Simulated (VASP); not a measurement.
# SiO2 (SiO2 (P3_121)) (P1) in VASP: single point with HSE06

Aim: the single point of SiO2 (SiO2 (P3_121)) with HSE06.

Everything below comes from runs of VASP 6.6.1. Logs are shortened: lines on timing, memory, paths and dates and some standing lists are left out, and cuts for length are marked.

### 1 The cell of the first run

The typed cell holds 18 atoms: a = 7.354 Å, b = 7.354 Å, c = 4.948 Å, α = 70.34°, β = 70.34°, γ = 71.27°.

### 2 Single point, HSE06

POSCAR reads:

```
SiO2
1.0
   -2.4738670600      4.2848634400      5.4409842500
    4.9477341300      0.0000000000      5.4409842500
    2.4738670600      4.2848634400      0.0000000000
Si O
6 12
Direct
    0.9994663178      0.0002029912      0.5293807179
    0.4994663178      0.5002029912      0.0293807179
    0.0687085713      0.5983010810      0.4022290585
    0.5687085713      0.0983010810      0.9022290585
    0.4316560240      0.9019042589      0.5682440532
    0.9316560240      0.4019042589      0.0682440532
    0.4643342310      0.3189183181      0.9510255408
    0.9643342310      0.8189183181      0.4510255408
    0.1934506208      0.9254677081      0.6582398724
    0.6934506208      0.4254677081      0.1582398724
    0.0220506765      0.4319809955      0.7135485287
    0.5220506765      0.9319809955      0.2135485287
    0.0334055466      0.1793377707      0.2312128162
    0.5334055466      0.6793377707      0.7312128162
    0.4797996524      0.0674719449      0.6665914373
    0.9797996524      0.5674719449      0.1665914373
    0.3071283597      0.5764149315      0.2795269751
    0.8071283597      0.0764149315      0.7795269751
```

INCAR.step1 reads:

```
PREC = Accurate
ENCUT = 520
EDIFF = 1E-5
ISMEAR = 0
SIGMA = 0.01
LREAL = Auto
LASPH = True
NELM = 80
ALGO = Normal
ISIF = 2
LWAVE = True
GGA = PE
NBANDS = 63
LUSENCCL = False
```

INCAR.step2 reads:

```
PREC = Accurate
ENCUT = 520
EDIFF = 1E-6
ISMEAR = 0
SIGMA = 0.01
LREAL = Auto
LASPH = True
NELM = 80
ALGO = Normal
ISIF = 2
LWAVE = False
LCHARG = True
GGA = PE
LHFCALC = True
HFSCREEN = 0.2079
PRECFOCK = Fast
LELF = True
LVHAR = True
ISTART = 1
NBANDS = 63
LUSENCCL = False
```

KPOINTS reads:

```
regular mesh
0
Gamma
  1 1 2
```

Potentials or basis: VASP PAW PBE potentials, release 64 (Si, O).

The run is started by

```bash
$ cat potpaw_PBE.64/Si/POTCAR potpaw_PBE.64/O/POTCAR > POTCAR
$ cp INCAR.step1 INCAR
$ mpirun -np 1 vasp_std > vasp.out
$ cp INCAR.step2 INCAR
$ mpirun -np 1 vasp_std > vasp.out
```

OUTCAR:

```text
PREC = Accurate
   ENCUT = 520
   EDIFF = 1E-6
   ISMEAR = 0
   LREAL = Auto
   LASPH = True
   NELM = 80
   ISIF = 2
   GGA = PE
   LHFCALC = True
   HFSCREEN = 0.2079
   PRECFOCK = Fast
   ISTART = 1

 ion  position               nearest neighbor table
   1  0.999  0.000  0.529-   9 1.62  18 1.62  13 1.62   8 1.62   4 3.07   3 3.08   6 3.08   5 3.08

   2  0.499  0.500  0.029-  10 1.62  17 1.62  14 1.62   7 1.62   3 3.07   4 3.08   5 3.08   6 3.08

   3  0.069  0.598  0.402-   8 1.62  16 1.62  11 1.62  17 1.62   2 3.07   6 3.08   1 3.08   6 3.08

   4  0.569  0.098  0.902-   7 1.62  15 1.62  12 1.62  18 1.62   1 3.07   5 3.08   2 3.08   5 3.08

   5  0.432  0.902  0.568-  12 1.62  14 1.62   9 1.62  15 1.62   4 3.08   2 3.08   4 3.08   1 3.08

   6  0.932  0.402  0.068-  11 1.62  13 1.62  10 1.62  16 1.62   3 3.08   1 3.08   3 3.08   2 3.08

   7  0.464  0.319  0.951-   4 1.62   2 1.62
   8  0.964  0.819  0.451-   3 1.62   1 1.62
   9  0.193  0.925  0.658-   1 1.62   5 1.62
  10  0.693  0.425  0.158-   2 1.62   6 1.62
  11  0.022  0.432  0.714-   6 1.62   3 1.62
  12  0.522  0.932  0.214-   5 1.62   4 1.62
  13  0.033  0.179  0.231-   6 1.62   1 1.62
  14  0.533  0.679  0.731-   5 1.62   2 1.62
  15  0.480  0.067  0.667-   4 1.62   5 1.62
  16  0.980  0.567  0.167-   3 1.62   6 1.62
  17  0.307  0.576  0.280-   2 1.62   3 1.62
  18  0.807  0.076  0.780-   1 1.62   4 1.62

  LATTYP: Found a body centered orthorhombic cell.
 ALAT       =     4.9477341208
 B/A-ratio  =     1.7320508091
 C/A-ratio  =     2.1993842503

  Lattice vectors:

 A1 = (   2.4738670600,  -4.2848634400,  -5.4409842500)
 A2 = (  -2.4738670700,   4.2848634400,  -5.4409842500)
 A3 = (   4.9477341300,   0.0000000000,   5.4409842500)

Analysis of symmetry for initial positions (statically):
=====================================================================
 Subroutine PRICEL returns following result:

  LATTYP: Found a hexagonal cell.
 ALAT       =     4.9477341208
 C/A-ratio  =     1.0996921252

  Lattice vectors:

 A1 = (   2.4738670600,   4.2848634400,   0.0000000000)
 A2 = (  -4.9477341250,   0.0000000000,   0.0000000000)
 A3 = (   0.0000000050,   0.0000000000,   5.4409842500)

   2 primitive cells build up your supercell.

 Routine SETGRP: Setting up the symmetry group for a
 body centered orthorhombic supercell.

 Subroutine GETGRP returns: Found  1 space group operations
 (whereof  1 operations were pure point group operations)
 out of a pool of  8 trial point group operations.

The static configuration has the point symmetry C_1 .

Analysis of symmetry for dynamics (positions and initial velocities):
=====================================================================
 Subroutine PRICEL returns following result:

  LATTYP: Found a hexagonal cell.
 ALAT       =     4.9477341208
 C/A-ratio  =     1.0996921252

  Lattice vectors:

 A1 = (   2.4738670600,   4.2848634400,   0.0000000000)
 A2 = (  -4.9477341250,   0.0000000000,   0.0000000000)
 A3 = (   0.0000000050,   0.0000000000,   5.4409842500)

   2 primitive cells build up your supercell.

 Routine SETGRP: Setting up the symmetry group for a
 body centered orthorhombic supercell.

 Subroutine GETGRP returns: Found  1 space group operations
 (whereof  1 operations were pure point group operations)
 out of a pool of  8 trial point group operations.

The dynamic configuration has the point symmetry C_1 .

 Subroutine INISYM returns: Found  1 space group operations
 (whereof  1 operations are pure point group operations),
 and found     2 'primitive' translations

----------------------------------------------------------------------------------------

                                     Primitive cell

  volume of cell :     115.3509

  direct lattice vectors                    reciprocal lattice vectors
     2.473867060  4.284863440  0.000000000     0.000000000  0.233379666 -0.000000000
    -4.947734125  0.000000000  0.000000000    -0.202112720  0.116689833  0.000000000
     0.000000005  0.000000000  5.440984250     0.000000000 -0.000000000  0.183790277

  length of vectors
     4.947734121  4.947734125  5.440984250     0.233379666  0.233379666  0.183790277

  position of ions in fractional coordinates (direct lattice)
     0.528847036  0.999263327  0.999669309
     0.470937630  0.470407490  0.667009652
     0.999900077  0.529751765  0.333560283
     0.415359772  0.145415913  0.783252549
     0.851690493  0.267982913  0.118918329
     0.735599205  0.590069681  0.454031672
     0.264618363  0.854067776  0.212743317
     0.146391090  0.412327707  0.547271597
     0.586655335  0.730713428  0.883543291

  ion indices of the primitive-cell ions
   primitive index   ion index
                 1           1
                 2           3
                 3           5
                 4           8
                 5           9
                 6          11
                 7          13
                 8          15
                 9          18

----------------------------------------------------------------------------------------

 KPOINTS: regular mesh

Automatic generation of k-mesh.
 Grid dimensions read from file:
 generate k-points for:    1    1    2

 Generating k-lattice:

  Cartesian coordinates                     Fractional coordinates (reciprocal lattice)
    -0.101056360  0.058344917  0.091895138     1.000000000  0.000000000  0.000000000
     0.101056360 -0.058344917  0.091895138    -0.000000000  1.000000000  0.000000000
     0.050528180  0.087517375 -0.045947569    -0.000000000  0.000000000  0.500000000

  Length of vectors
     0.148530245  0.148530245  0.111011562

  Shift w.r.t. Gamma in fractional coordinates (k-lattice)
     0.000000000  0.000000000  0.000000000

 -----------------------------------------------------------------------------
|                                                                             |
|           W    W    AA    RRRRR   N    N  II  N    N   GGGG   !!!           |
|           W    W   A  A   R    R  NN   N  II  NN   N  G    G  !!!           |
|           W    W  A    A  R    R  N N  N  II  N N  N  G       !!!           |
|           W WW W  AAAAAA  RRRRR   N  N N  II  N  N N  G  GGG   !            |
|           WW  WW  A    A  R   R   N   NN  II  N   NN  G    G                |
|           W    W  A    A  R    R  N    N  II  N    N   GGGG   !!!           |
|                                                                             |
|     Your reciprocal lattice and k-lattice belong to different lattice       |
|     classes:                                                                |
|                                                                             |
|        The reciprocal lattice is face-centered orthorhombic,                |
|        whereas your k-lattice is base-centered monoclinic.                  |
|                                                                             |
|     Results are often still useful ...                                      |
|                                                                             |
 -----------------------------------------------------------------------------

 WARNING: IBZKPT: internal override: KBLOWUP is changed to .FALSE.
      ... skipping the blow-up phase ...

 Subroutine IBZKPT returns following result:
 ===========================================

 Found      2 irreducible k-points:

 Following reciprocal coordinates:
            Coordinates               Weight
  0.000000  0.000000  0.000000      1.000000
  0.000000  0.000000  0.500000      1.000000
   k-points           NKPTS =      2   k-points in BZ     NKDIM =      2   number of bands    NBANDS=     63
   number of dos      NEDOS =    301   number of ions     NIONS =     18
   total plane-waves  NPLWV = 125440
   dimension x,y,z NGX =    56 NGY =   56 NGZ =   40
   dimension x,y,z NGXF=   112 NGYF=  112 NGZF=   80
   ions per type =               6  12
   NGX,Y,Z   is equivalent  to a cutoff of  12.66, 12.66, 13.44 a.u.
   NGXF,Y,Z  is equivalent  to a cutoff of  25.32, 25.32, 26.88 a.u.
 SYSTEM =  unknown system
   PREC   = accura    normal or accurate (medium, high low for compatibility)
   ISTART =      1    job   : 0-new  1-cont  2-samecut
   ICHARG =      0    charge: 1-file 2-atom 10-const
   ISPIN  =      1    spin polarized calculation?
   LNONCOLLINEAR =      F non collinear calculations
   LSORBIT =      F    spin-orbit coupling
   LASPH  =      T    aspherical Exc in radial PAW
   ENCUT  =  520.0 eV  38.22 Ry    6.18 a.u.  13.67 13.67  9.20*2*pi/ulx,y,z
   NELM   =     80;   NELMIN=  2; NELMDL=  0     # of ELM steps
   EDIFF  = 0.1E-05   stopping-criterion for ELM
   LREAL  =      T    real-space projection
   EDIFFG = 0.1E-04   stopping-criterion for IOM
   NSW    =      0    number of steps for IOM
   IBRION =     -1    ionic relax: 0-MD 1-quasi-New 2-CG
   NFREE  =      0    steps in history (QN), initial steepest desc. (CG)
   ISIF   =      2    stress and relaxation
   ISYM   =      3    0-nonsym 1-usesym 2-fastsym
   POTIM  = 0.5000    time-step for ionic-motion
   TEBEG  =    0.0;   TEEND  =   0.0 temperature during run
   PSTRESS=    0.0 pullay stress
   NELECT =      96.0000    total number of electrons
   NUPDOWN=      -1.0000    fix difference up-down
   EMIN   =  10.00;   EMAX   =-10.00  energy-range for DOS
   EFERMI =   0.00;   METHOD = LEGACY
   ISMEAR =     0;   SIGMA  =   0.01  broadening in eV -4-tet -1-fermi 0-gaus
   EFERMI_NEDOS =   21; number of points for ismear=-14 and -15
   IALGO  =     38    algorithm
   IMIX   =      1    mixing-type and parameters
     AMIX     =   0.40;   BMIX     =  1.00
     AMIX_MAG =   1.60;   BMIX_MAG =  1.00
  volume/ion in A,a.u.               =      12.82        86.49
  Fermi-wavevector in a.u.,A,eV,Ry     =   1.222217  2.309655 20.324578  1.493814
  Thomas-Fermi vector in A             =   2.357372
   LORBIT       =      0    0 simple, 1 ext, 2 COOP (PROOUT), +10 PAW based schemes
   GGA     = PE    functional components
   LHFCALC =     T    Hartree Fock is set to
   PRECFOCK=fast      Normal, Fast or Accurate (Low or Medium for compatibility)
   ENCUT4O =  -1.0   cutoff for four orbital integrals eV
   NKREDX  =     1    reduce k-point grid by
   NKREDY  =     1    reduce k-point grid by
   NKREDZ  =     1    reduce k-point grid by
   AEXX    =    0.2500 exact exchange contribution
   HFSCREEN=    0.2079 screening length (either q_TF or 0.3 A-1)
   HFSCREENC=   0.2079 screening length for correlation (either q_TF or 0.3 A-1)
   ENCUTFOCK=  -1.0 apply spherical cutoff to Coloumb kernel
   IVDW    =     0    specifies the selected vdW correction
   LEPSILON=     F    determine dielectric tensor
   LRPA    =     F    only Hartree local field effects (RPA)
 non-spin polarized calculation
 Gauss-broadening in eV      SIGMA  =   0.01
  energy-cutoff  :      520.00
  volume of cell :      230.70
 maximum number of plane-waves:      6216
 NGX is ok and might be reduce to    54
  NGX = 30; NGY = 30; NGZ = 20

 number of electron      96.0000001 magnetization

 Free energy of the ion-electron system (eV)
  ---------------------------------------------------
  ext. energy  EPLUGINS =         0.00000000
  ---------------------------------------------------
  free energy    TOTEN  =      -175.12101278 eV

  energy without entropy =     -175.12101278  energy(sigma->0) =     -175.12101278

 E-fermi :  -0.4353     XC(G=0):  -7.5407

 val. band max:       -0.5722261666   @ k =   0.0000   0.0000   0.5000
 cond. band min:       7.3121017319   @ k =   0.0000   0.0000   0.0000
 fundamental gap:      7.8843278985
 Fermi energy:        -0.4352512779

 k-point     1 :       0.0000    0.0000    0.0000
  band No.  band energies     occupation
      1     -21.2923      2.00000
      2     -20.7149      2.00000
      3     -20.2673      2.00000
      4     -19.8061      2.00000
      5     -19.7260      2.00000
      6     -19.7192      2.00000
[... 52 lines left out ...]
     59      11.9570      0.00000
     60      12.2108      0.00000

 k-point     2 :       0.0000    0.0000    0.5000
  band No.  band energies     occupation
      1     -20.7579      2.00000
      2     -20.7579      2.00000
      3     -20.2816      2.00000
      4     -20.2816      2.00000
      5     -19.7302      2.00000
      6     -19.7302      2.00000
[... 52 lines left out ...]
     59      12.0710      0.00000
     60      12.0710      0.00000
 [bands above 60 left out]

------------------------ aborting loop because EDIFF is reached ----------------------------------------

  FORCE on cell =-STRESS in cart. coord.  units (eV):
  Direction    XX          YY          ZZ          XY          YZ          ZX
  --------------------------------------------------------------------------------------
  -------------------------------------------------------------------------------------
  Total       -4.3669894     -3.7751004     -4.0730361      0.0836419     -0.3995139     -0.0343118
  in kB      -30.3278703    -26.2173194    -28.2864236      0.5808762     -2.7745445     -0.2382885
  external PRESSURE =     -28.2772045 kB  Pullay stress =       0.0000000 kB

 VOLUME and BASIS-vectors are now :
 -----------------------------------------------------------------------------
  energy-cutoff  :      520.00
  volume of cell :      230.70
      direct lattice vectors                 reciprocal lattice vectors
    -2.473867060  4.284863440  5.440984250    -0.101056360  0.058344917  0.091895138
     4.947734130  0.000000000  5.440984250     0.101056360 -0.058344917  0.091895138
     2.473867060  4.284863440  0.000000000     0.101056360  0.175034750 -0.091895138

 POSITION                                       TOTAL-FORCE (eV/Angst)
 -----------------------------------------------------------------------------------
     -1.16192      6.55090      5.43918         0.013648      0.027979     -0.012159
      1.31194      2.26604      5.43918         0.013648      0.027979     -0.012159
      3.78532      2.01790      3.62919         0.016724     -0.013136      0.004922
      1.31145      6.30277      3.62919         0.016724     -0.013136      0.004922
      4.80028      4.28444      7.25588        -0.038572     -0.001198     -0.012522
     -0.14745      4.28444      7.25588        -0.038572     -0.001198     -0.012522
[... 10 lines left out ...]
      2.78367      2.51374      4.80735        -0.108109     -0.205911     -0.135197
      0.30980      6.79860      4.80735        -0.108109     -0.205911     -0.135197
 -----------------------------------------------------------------------------------
    total drift:                               -0.005717     -0.005804      0.007859

  FREE ENERGIE OF THE ION-ELECTRON SYSTEM (eV)
  ---------------------------------------------------
  free  energy   TOTEN  =      -175.1210127822 eV

  energy  without entropy=     -175.1210127822  energy(sigma->0) =     -175.12101278
```

It took 2.2 min on 1 × NVIDIA H100 80GB with 1 thread of AMD EPYC 7R13 (Zen 3), shared host; peak memory 1.4 GiB.

Results:

```yaml
Free_energy: -175.1210 eV
Pressure: -2.8 GPa
Largest_force: 0.269 eV/Å
Band_gap_on_the_k_mesh: 7.88 eV
```

Forces on the atoms (eV/Å):
```
Si   0.014  0.028 -0.012
Si   0.014  0.028 -0.012
Si   0.017 -0.013  0.005
Si   0.017 -0.013  0.005
Si  -0.039 -0.001 -0.013
Si  -0.039 -0.001 -0.013
O   -0.089  0.187  0.131
O   -0.089  0.187  0.131
O   -0.112 -0.176  0.144
O   -0.112 -0.176  0.144
O    0.221 -0.026  0.123
O    0.221 -0.026  0.123
O    0.222  0.020 -0.113
O    0.222  0.020 -0.113
O   -0.127  0.188 -0.130
O   -0.127  0.188 -0.130
O   -0.108 -0.206 -0.135
O   -0.108 -0.206 -0.135
```

Levels at points of the mesh, in eV from the valence-band top:
| k point | band 44 | band 45 | band 46 | band 47 | band 48 | band 49 | band 50 | band 51 | band 52 | band 53 |
| --- | --- | --- | --- | --- | --- | --- | --- | --- | --- | --- |
| (0.00, 0.00, 0.00) | -0.56 | -0.46 | -0.17 | -0.15 | -0.03 | 7.88 | 10.97 | 11.32 | 11.32 | 11.44 |
| (0.00, 0.00, 0.50) | -0.55 | -0.29 | -0.29 | 0.00 | 0.00 | 10.36 | 10.36 | 11.34 | 11.34 | 11.74 |

Caveat: the k points lie up to 0.93 Å⁻¹ apart; the PAW data sets were made with another functional, which shifts forces and pressure a little. A k mesh can miss the band edges.
